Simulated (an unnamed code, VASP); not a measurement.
## RbBr: VASP beside the unnamed code

One calculation is typed for both programs; each brings its own data sets and cutoff. How far apart do they land? The cell is a member of a volume series, scaled by 0.985 from a relaxed one, so a pressure remains.

Calculated with the unnamed code; plane waves, with VASP 6.6.1 beside it; single point at LDA and single point at r2SCAN.

### 1. Starting point

The structure is cubic, space group Fm-3m (No. 225). Conventional cell: a = 6.641 Å, b = 6.641 Å, c = 6.641 Å, α = 90.00°, β = 90.00°, γ = 90.00°. Nearest to Rb lie 6 Br at 3.32 Å. Br has 6 Rb at 3.32 Å nearest. Farther neighbours and most contacts between anions are not listed.

### 2. VASP: single point, LDA, volume scaled by 0.985

With cell and atoms fixed, the geometry can't cause a difference; cores, projectors, grids and the points listed under the comparison can.

Lines of VASP's logs that name or quote its potential files are left out.

The input asks for a relaxation, which ended at its first step since no free force or stress exceeded the threshold; so it serves as a single point.

INCAR

```
SYSTEM = RbBr
PREC = Accurate
ENCUT = 500
EDIFF = 1E-06
NELM = 100
ISMEAR = 0
SIGMA = 0.03
LREAL = .FALSE.
ALGO = Normal
GGA = CA
NBANDS = 14
LORBIT = 11
LWAVE = .FALSE.
LCHARG = .FALSE.
KPAR = 4
IBRION = 2
NSW = 30
ISIF = 4
EDIFFG = -0.01
```

POSCAR

```
RbBr
1.0
    0.0000000000      3.3204898746      3.3204898746
    3.3204898746      0.0000000000      3.3204898746
    3.3204898746      3.3204898746      0.0000000000
Rb Br
1 1
Direct
    0.0000000000      0.0000000000      0.0000000000
    0.5000000000      0.5000000000      0.5000000000
```

KPOINTS

```
Automatic mesh
0
Gamma
6 6 6
0 0 0
```

PAW data sets: Rb_sv and Br (LDA family, release 64).

The run is started by

```
mpirun -np 4 vasp_std
```

Numbers of over 12 decimals in the logs are rounded to 6 here.

The log of the run:

```text
[banner, memory and clock lines left out]
running    4 mpi-ranks, on    1 nodes
 distrk:  each k-point on    1 cores,    4 groups
 distr:  one band on    1 cores,    1 groups

 POSCAR found type information on POSCAR RbBr
 POSCAR found :  2 types and       2 ions
 LDA part: xc-table for (Slater(with rela. corr.)+CA(PZ))
 , standard interpolation
 POSCAR, INCAR and KPOINTS ok, starting setup
 FFT: planning ... GRIDC
 FFT: planning ... GRID_SOFT
 FFT: planning ... GRID
 WAVECAR not read
 entering main loop
       N       E                     dE             d eps       ncg     rms          rms(c)
DAV:   1     0.821554991626E+02    0.82155E+02   -0.66971E+03   448   0.964E+02
DAV:   2    -0.157367682223E+01   -0.83729E+02   -0.76906E+02   638   0.173E+02
DAV:   3    -0.680431758649E+01   -0.52306E+01   -0.52014E+01   580   0.446E+01
DAV:   4    -0.693241721231E+01   -0.12810E+00   -0.12807E+00   650   0.670E+00
DAV:   5    -0.693436698710E+01   -0.19498E-02   -0.19497E-02   576   0.700E-01    0.356E+00
DAV:   6    -0.674355098657E+01    0.19082E+00   -0.24632E-01   526   0.240E+00    0.241E+00
DAV:   7    -0.671715595024E+01    0.26395E-01   -0.91725E-02   556   0.156E+00    0.105E+00
DAV:   8    -0.671772759030E+01   -0.57164E-03   -0.73341E-03   544   0.488E-01    0.765E-02
DAV:   9    -0.671780082228E+01   -0.73232E-04   -0.28553E-04   602   0.913E-02    0.493E-02
DAV:  10    -0.671784954046E+01   -0.48718E-04   -0.52408E-05   488   0.446E-02    0.765E-03
DAV:  11    -0.671785018831E+01   -0.64785E-06   -0.96432E-06   556   0.164E-02
   1 F= -.67178502E+01 E0= -.67178502E+01  d E =-.671785E+01
 curvature:   0.00 expect dE= 0.000E+00 dE for cont linesearch  0.000E+00
 trial: gam= 0.00000 g(F)=  0.113E-59 g(S)=  0.282E-33 ort = 0.000E+00 (trialstep = 0.100E+01)
 search vector abs. value=  0.100E-09
 reached required accuracy - stopping structural energy minimisation
```

Hardware: 4 MPI ranks of Intel Xeon Platinum 8488C (Sapphire Rapids), shared host.

Parts of OUTCAR (step 2):

```text
ion  position               nearest neighbor table
   1  0.000  0.000  0.000-   2 3.32   2 3.32   2 3.32   2 3.32   2 3.32   2 3.32
   2  0.500  0.500  0.500-   1 3.32   1 3.32   1 3.32   1 3.32   1 3.32   1 3.32

  LATTYP: Found a face centered cubic cell.
 ALAT       =     6.6409797492

 Subroutine GETGRP returns: Found 48 space group operations
 (whereof 48 operations were pure point group operations)

The static configuration has the point symmetry O_h .

 Found     16 irreducible k-points:

   k-points           NKPTS =     16   k-points in BZ     NKDIM =     16   number of bands    NBANDS=     14

   dimension x,y,z NGX =    36 NGY =   36 NGZ =   36
   dimension x,y,z NGXF=    72 NGYF=   72 NGZF=   72

   ENCUT  =  500.0 eV  36.75 Ry    6.06 a.u.   8.56  8.56  8.56*2*pi/ulx,y,z

   NELECT =      16.0000    total number of electrons

 k-points in reciprocal lattice and weights: Automatic mesh
   0.00000000  0.00000000  0.00000000       0.005
   0.16666667  0.00000000  0.00000000       0.037
   0.33333333  0.00000000  0.00000000       0.037
   0.50000000  0.00000000  0.00000000       0.019
   0.16666667  0.16666667  0.00000000       0.028
   0.33333333  0.16666667  0.00000000       0.111
   0.50000000  0.16666667  0.00000000       0.111
  -0.33333333  0.16666667  0.00000000       0.111
  -0.16666667  0.16666667  0.00000000       0.056
[...]
-0.33333333  0.33333333  0.16666667       0.111
  -0.33333333  0.50000000  0.16666667       0.056

 average (electrostatic) potential at core
       1 -36.8757       2 -70.5457

 E-fermi :  -1.4003

 k-point     1 :       0.0000    0.0000    0.0000
  band No.  band energies     occupation
    ...
      4      -9.8053      2.00000
      5      -9.8053      2.00000
      6      -1.5587      2.00000
      7      -1.5587      2.00000
      8      -1.5587      2.00000
      9       2.6423      0.00000
     10       5.4722      0.00000
     11       5.4722      0.00000
     12       5.4722      0.00000
     13       6.4948      0.00000
    ...

 k-point     2 :       0.1667    0.0000    0.0000
  band No.  band energies     occupation
    ...
      4      -9.8077      2.00000
      5      -9.7862      2.00000
      6      -1.9522      2.00000
      7      -1.6876      2.00000
      8      -1.6876      2.00000
      9       3.3760      0.00000
     10       5.3310      0.00000
     11       5.8369      0.00000
     12       5.8369      0.00000
     13       6.9754      0.00000
    ...

 k-point     3 :       0.3333    0.0000    0.0000
  band No.  band energies     occupation
    ...
      4      -9.8123      2.00000
      5      -9.7482      2.00000
      6      -2.5516      2.00000
      7      -1.9241      2.00000
      8      -1.9241      2.00000
      9       4.6520      0.00000
     10       5.6302      0.00000
     11       6.8554      0.00000
     12       6.8554      0.00000
     13       8.1566      0.00000
    ...

  Total        0.1377708      0.1377708      0.1377708      0.0000000      0.0000000     -0.0000000
  in kB        3.0146109      3.0146109      3.0146109      0.0000000      0.0000000     -0.0000000
  external PRESSURE =       3.0146109 kB  Pullay stress =       0.0000000 kB

  energy-cutoff  :      500.00
  volume of cell :       73.22
      direct lattice vectors                 reciprocal lattice vectors
     0.000000000  3.320489875  3.320489875    -0.150580191  0.150580191  0.150580191
     3.320489875  0.000000000  3.320489875     0.150580191 -0.150580191  0.150580191
     3.320489875  3.320489875  0.000000000     0.150580191  0.150580191 -0.150580191

 POSITION                                       TOTAL-FORCE (eV/Angst)
 -----------------------------------------------------------------------------------
      0.00000      0.00000      0.00000        -0.000000     -0.000000     -0.000000
      3.32049      3.32049      3.32049         0.000000      0.000000      0.000000
 -----------------------------------------------------------------------------------
    total drift:                                0.000000      0.000000      0.000000

  FREE ENERGIE OF THE ION-ELECTRON SYSTEM (eV)
  ---------------------------------------------------
  free  energy   TOTEN  =        -6.7178501883 eV

  energy  without entropy=       -6.7178501883  energy(sigma->0) =       -6.71785019

 reached required accuracy - stopping structural energy minimisation

 total charge
# of ion       s       p       d       tot
------------------------------------------
    1        1.942   5.335   0.031   7.309
    2        1.602   3.290   0.002   4.894
--------------------------------------------------
tot          3.544   8.625   0.033  12.202

[... 3 further parts left out ...]
```

CONTCAR:

```
RbBr
   1.00000000000000
     0.0000000000000000    3.3204898745999998    3.3204898745999998
     3.3204898745999998    0.0000000000000000    3.3204898745999998
     3.3204898745999998    3.3204898745999998    0.0000000000000000
  Rb              Br
     1     1
Direct
     0.0000000000000000    0.0000000000000000    0.0000000000000000
     0.5000000000000000    0.5000000000000000    0.5000000000000000
```

The run keeps the 48 symmetry operations of its start, so it cannot find a distortion of lower symmetry.

### 3. The unnamed code: single point, LDA, volume scaled by 0.985

The unnamed code runs on its default PAW (the set named soft_2) files.

The same cell, functional (in two slightly different forms), mesh and smearing now go to the unnamed code, which takes its cutoff from its data sets.

input.yaml

```yaml
crystal:
  lattice:
    - [0.0, 3.32048987, 3.32048987]
    - [3.32048987, 0.0, 3.32048987]
    - [3.32048987, 3.32048987, 0.0]
  atoms:
    - { symbol: Rb, position: [0.0, 0.0, 0.0] }
    - { symbol: Br, position: [0.5, 0.5, 0.5] }
hamiltonian:
  xc: lda
  pseudopotentials: { kind: paw }
kpoints:
  mp_grid: { grid: [6, 6, 6] }
scf:
  occupations: { method: gaussian, width: 0.03 }
  n_extra_bands: 4
output:
  forces: true
  stress: true
  eigenvalues: true
```

The run is started by

```
dft run input.yaml --threads 2 --pin off --max-ram 4608MiB --backend cpu --events-out ev --progress --plain --runs-dir out
```

The log of the run:

```text
scf.n_extra_bands = 4 over 8 filled bands (N_el = 16.0): the run solves 12 bands
Engine: dft, aarch64-unknown-linux-gnu
Pseudopotentials: kind: paw
Pseudopotential: Rb, paw, valence charge 9, recommended cutoff 420 eV (normal), Rb.paw
Pseudopotential: Br, paw, valence charge 7, recommended cutoff 420 eV (normal), Br.paw
Functional definition: SPW92
  exchange = slater_x
  correlation = pw_c
Crystal: 2 atoms, lattice volume = 73.221 Å³
Basis set: ecut = 420 eV, 1459 PW (Γ)
Bands: 12, of which v1, the nominal top of the filled ones, is band 8 counted from 1 (7 counted from 0)
Symmetry: 48 space group operations
Space group: Fm-3m (ITA 225), of the structure as read, at distance tolerance 4.2e-5 Å
k-points: 16 of 216
Non-local potential: Rb, projectors of the file, l = 0: 3, l = 1: 2, l = 2: 2
Non-local potential: Br, projectors of the file, l = 0: 2, l = 1: 2, l = 2: 2
PAW form: soft (Blöchl's): semilocal exchange-correlation on the pseudo side does not see the compensation charge
PAW frozen core: Rb, regenerated for the run's functional, and the local potential with it (the file was generated under x = pbe(κ = 0.804, μ = 0.219515), c = pbe(β = 0.066725))
PAW frozen core: Br, regenerated for the run's functional, and the local potential with it (the file was generated under x = pbe(κ = 0.804, μ = 0.219515), c = pbe(β = 0.066725))
PAW one-centre angular grid: Rb, 110 points (default); XC on 64 Gauss nodes
PAW one-centre angular grid: Br, 110 points (default); XC on 64 Gauss nodes
Initial density: superposition of atomic densities (neutral atoms: chi_scale 0, normalization atom), corrected by the library's trained network
Initial wavefunctions: pseudopotential atomic-orbital guess
Functional: x = slater, c = lda
SCF iter   1: F=—  HF=-5868.127879 eV  |F-HF|=—  |Δ(HF+E_count)|=         —  Δρ=4.17e-3  dr2=8.44e-3  ethr=1.77e-3  ⟨swp⟩=7.8  Hψ=1379  notcnv=0
preconditioner: auto → none  [insulator: Δε(μ)=4.148 eV  Ē_g=13.246 eV  σ=0.030 eV  W_gap=1.00  n_scr=14 (ndim 8)  ℏωp=16.2 eV  f_vac=0.046  D(μ)=0.00/eV (n_scr^D=0)  ε∞_Penn≈2.5]
SCF iter   2: F=—  HF=-5868.126474 eV  |F-HF|=—  |Δ(HF+E_count)|=   1.41e-3  Δρ=2.04e-3  dr2=1.51e-3  ethr=5.28e-5  ⟨swp⟩=2.5  Hψ=405  notcnv=0
SCF iter   3: F=—  HF=-5868.126257 eV  |F-HF|=—  |Δ(HF+E_count)|=   2.17e-4  Δρ=3.87e-4  dr2=1.78e-4  ethr=9.43e-6  ⟨swp⟩=2.2  Hψ=302  notcnv=0
SCF iter   4: F=—  HF=-5868.126204 eV  |F-HF|=—  |Δ(HF+E_count)|=   5.31e-5  Δρ=3.33e-5  dr2=3.21e-7  ethr=1.11e-6  ⟨swp⟩=2.0  Hψ=243  notcnv=0
SCF iter   5: F=—  HF=-5868.126213 eV  |F-HF|=—  |Δ(HF+E_count)|=   8.98e-6  Δρ=8.50e-6  dr2=1.88e-8  ethr=2.01e-9  ⟨swp⟩=2.0  Hψ=320  notcnv=0
SCF iter   6: F=-5868.126213 eV  HF=-5868.126213 eV  |F-HF|=1.30e-10  |Δ(HF+E_count)|=   1.37e-9  Δρ=5.75e-7  dr2=2.05e-10  ethr=1.18e-10  ⟨swp⟩=3.5  Hψ=885  notcnv=0
SCF 1 converged in 6 iterations: F = -5868.126213 eV  dr2 = 2.05e-10
  greatest PAW one-centre occupation: 0.973 electrons in one spin orbital (limit 2), on the Rb atom at site 0 (counted from 0), in its partial waves of l = 0
SCF converged after 6 iterations
Free energy (F): -5868.126213 eV
Harris-Foulkes:  -5868.126213 eV  (|F-HF|=1.30e-10)
Internal energy: -5868.126213 eV  (E = F + TS)
E sigma→0 (E₀):  -5868.126213 eV
Fermi energy:    3.705486 eV
--- Per-component energies (eV) ---
  E_band       = -100.043684
  E_kinetic    = 328.668056
  E_local      = -768.241467  (includes V_loc(G=0)·N_el)
  E_nonlocal   = 249.323481
  E_hartree    = 192.541783
  E_xc         = -391.581124
  E_vxc        = -242.883661  (∫ρ·V_xc dr)
  E_paw        = -4684.265368  (= ΣΔE_a)
  E_vpaw       = -51.993661  (= ΣTr[D̂ρ^β])
  E_aug_tail   = -0.000002  (compensation charges beyond the density's cutoff)
  E_ewald      = -795.049343
  E_core_change = 0.477770  (= ΣΔE_core)
  E_smearing   = -0.000000  (= −TS)
  E_closure    = 0.000000  (closes the sum)
  Σ components = -5868.126213   (vs F -5868.126213, Δ=0.00e0)
--- Forces (eV/Å), atoms counted from 1 ---
  atom   1  Rb    -0.00000000     0.00000000     0.00000000
  atom   2  Br     0.00000000     0.00000000     0.00000000
  max |Σ_I F_I| component: 4.39e-30 eV/Å
--- Stress (GPa, compression-positive) ---
        0.228165      -0.000000      -0.000000
       -0.000000       0.228165      -0.000000
       -0.000000      -0.000000       0.228165
  P = ⅓ Tr σ = 0.2282 GPa (2.282 kbar)
--- Band table (eV; the first three rows and the last of 16) ---
  k-point 0: bands = [... 4 lower, -6.6447, 1.6102, 1.6102, 1.6102, 5.8006, 8.6560, 8.6560, 8.6560]
  k-point 1: bands = [... 4 lower, -6.6264, 1.2176, 1.4826, 1.4826, 6.5355, 8.5100, 9.0193, 9.0193]
  k-point 2: bands = [... 4 lower, -6.5900, 0.6203, 1.2483, 1.2483, 7.8173, 8.8028, 10.0344, 10.0344]
  k-point 15: bands = [... 4 lower, -6.6502, 1.0920, 1.1539, 1.3202, 7.5976, 9.5069, 9.5767, 10.7101]
```

Run time: 1.9 s. Hardware: 2 threads of Arm Neoverse N1, shared host; peak memory 0.28 GiB.

The run ends at a pressure of 0.23 GPa.

### 4. Side by side

Known differences besides the potentials themselves: the two LDA forms differ slightly; the cutoff is 420 eV in the unnamed code and 500 eV in VASP; VASP's log shows a relativistic correction to its local exchange, the unnamed code's none. Total energies have different zeros and are not compared.

The two programs side by side:

```csv
quantity,unnamed code,VASP,difference
pressure (GPa),0.23,0.30,-0.07
gap on the k mesh (eV),4.190,4.201,-0.011
```

A gap on the mesh is an upper bound, since the band edges may lie between its points.

### 5. What the set-up changes

Further runs change the set-up of one program: the unnamed code's method, potentials or start, or VASP's data sets, cutoff or form of LDA. The table gives the unnamed code less VASP for each quantity, since a change that brings one quantity closer may part another.

```csv
run,pressure (GPa),gap on the k mesh (eV)
as above,-0.073,-0.011
The unnamed code's all-electron LAPW method,-0.074,-0.0097
```

The further unnamed-code run took 6.5 s on 2 threads of Arm Neoverse N1, shared host.

### 6. The unnamed code: single point, LDA, volume scaled by 1.015

A single point gives forces, pressure and levels at one fixed geometry, so differences don't come from the geometry; what else differs is listed under the comparison. The cell compared in this pair holds 75.45 Å³, against 73.22 Å³ for the pair before.

The cell is a member of a volume series, scaled by 1.015 from a relaxed one, so a pressure remains.

input.yaml, the sections that differ from step 3:

```yaml
crystal:
  lattice:
    - [0.0, 3.35386387, 3.35386387]
    - [3.35386387, 0.0, 3.35386387]
    - [3.35386387, 3.35386387, 0.0]
  atoms:
    - { symbol: Rb, position: [0.0, 0.0, 0.0] }
    - { symbol: Br, position: [0.5, 0.5, 0.5] }
output:
  forces: true
  stress: true
  eigenvalues: true
  write_density: true
  write_potential: true
  elf: true
  volumetric_format: npy
# hamiltonian, kpoints, scf: as in step 3
```

The log of the run:

```text
[...]
Crystal: 2 atoms, lattice volume = 75.451 Å³
Basis set: ecut = 420 eV, 1459 PW (Γ)
Bands: 12, of which v1, the nominal top of the filled ones, is band 8 counted from 1 (7 counted from 0)
Symmetry: 48 space group operations
[...]
k-points: 16 of 216
[...]
P = ⅓ Tr σ = -0.3159 GPa (-3.159 kbar)
--- Band table (eV; the first three rows and the last of 16) ---
  k-point 0: bands = [... 4 lower, -6.9199, 1.3844, 1.3844, 1.3844, 5.4952, 8.4325, 8.4325, 8.4325]
  k-point 1: bands = [... 4 lower, -6.9047, 1.0116, 1.2665, 1.2665, 6.2079, 8.2809, 8.7852, 8.7852]
  k-point 2: bands = [... 4 lower, -6.8745, 0.4428, 1.0489, 1.0489, 7.4925, 8.5151, 9.7698, 9.7698]
  k-point 15: bands = [... 4 lower, -6.9264, 0.8936, 0.9314, 1.0971, 7.3846, 9.2133, 9.2181, 10.3596]
[key lines of the parts left out:]
SCF converged after 6 iterations
Free energy (F): -5868.125488 eV
Fermi energy:    3.439900 eV
```

Run time: 2.1 s. Hardware: 2 threads; peak memory 0.28 GiB; 2.6 s of CPU time.

The run ends at a pressure of -0.32 GPa.

### 7. VASP: single point, LDA, volume scaled by 1.015

The same cell, functional (in two slightly different forms), mesh and smearing now go to VASP, with its own data sets and cutoff.

The input asks for a relaxation, which ended at its first step since no free force or stress exceeded the threshold; so it serves as a single point.

INCAR is that of step 2.

POSCAR

```
RbBr
1.0
    0.0000000000      3.3538638684      3.3538638684
    3.3538638684      0.0000000000      3.3538638684
    3.3538638684      3.3538638684      0.0000000000
Rb Br
1 1
Direct
    0.0000000000      0.0000000000      0.0000000000
    0.5000000000      0.5000000000      0.5000000000
```

KPOINTS is that of step 2.

The run is started by

```
mpirun -np 4 vasp_std
```

The log of the run:

```text
[... set-up lines as in an earlier step ...]
 entering main loop
       N       E                     dE             d eps       ncg     rms          rms(c)
DAV:   1     0.793261636775E+02    0.79326E+02   -0.65416E+03   448   0.952E+02
DAV:   2    -0.174856824190E+01   -0.81075E+02   -0.72656E+02   642   0.167E+02
DAV:   3    -0.680448475633E+01   -0.50559E+01   -0.50345E+01   606   0.440E+01
DAV:   4    -0.693838672211E+01   -0.13390E+00   -0.13388E+00   618   0.690E+00
[...]
DAV:   9    -0.671800677251E+01   -0.70541E-04   -0.33282E-04   602   0.935E-02    0.485E-02
DAV:  10    -0.671805947860E+01   -0.52706E-04   -0.52993E-05   486   0.464E-02    0.738E-03
DAV:  11    -0.671806032017E+01   -0.84157E-06   -0.87520E-06   550   0.156E-02
   1 F= -.67180603E+01 E0= -.67180603E+01  d E =-.671806E+01
[...]
reached required accuracy - stopping structural energy minimisation
```

Parts of OUTCAR (step 7):

```text
  Total       -0.1180138     -0.1180138     -0.1180138      0.0000000      0.0000000      0.0000000
  in kB       -2.5059780     -2.5059780     -2.5059780      0.0000000      0.0000000      0.0000000
  external PRESSURE =      -2.5059780 kB  Pullay stress =       0.0000000 kB

 POSITION                                       TOTAL-FORCE (eV/Angst)
 -----------------------------------------------------------------------------------
      0.00000      0.00000      0.00000         0.000000     -0.000000      0.000000
      3.35386      3.35386      3.35386        -0.000000      0.000000     -0.000000
 -----------------------------------------------------------------------------------
    total drift:                                0.000000      0.000000      0.000000

  FREE ENERGIE OF THE ION-ELECTRON SYSTEM (eV)
  ---------------------------------------------------
  free  energy   TOTEN  =        -6.7180603202 eV

  energy  without entropy=       -6.7180603202  energy(sigma->0) =       -6.71806032

[... 2 parts as in an earlier step ...]

[... 2 further parts left out ...]
[key lines of the parts left out:]
E-fermi :  -1.5367
```

### 8. Differences

Both answers:

```csv
quantity,unnamed code,VASP,difference
pressure (GPa),-0.32,-0.25,-0.07
gap on the k mesh (eV),4.111,4.122,-0.011
```

A gap on the mesh is an upper bound, since the band edges may lie between its points.

### 9. What the set-up changes

Further runs change the set-up of one program: the unnamed code's method, potentials or start, or VASP's data sets, cutoff or form of LDA. The table gives the unnamed code less VASP for each quantity, since a change that brings one quantity closer may part another.

```csv
run,pressure (GPa),gap on the k mesh (eV)
as above,-0.065,-0.011
The unnamed code's all-electron LAPW method,-0.066,-0.0099
```

The further unnamed-code run took 7.9 s on 2 threads of Arm Neoverse N1, shared host.

[end of part 1 of 2]

[Lines on the potential files, build, host, timing and source positions are cut from VASP's logs without a mark.]

[Logs are printed without paths, hosts, clocks, repeated set-up lines and the standing remarks that a program may print on its own settings, such as how far it seeks lower states.]

[Hosts, paths, dates, database ids (printed as entryN), source tags and the programs' standing remarks are cut or masked in the printed files.]
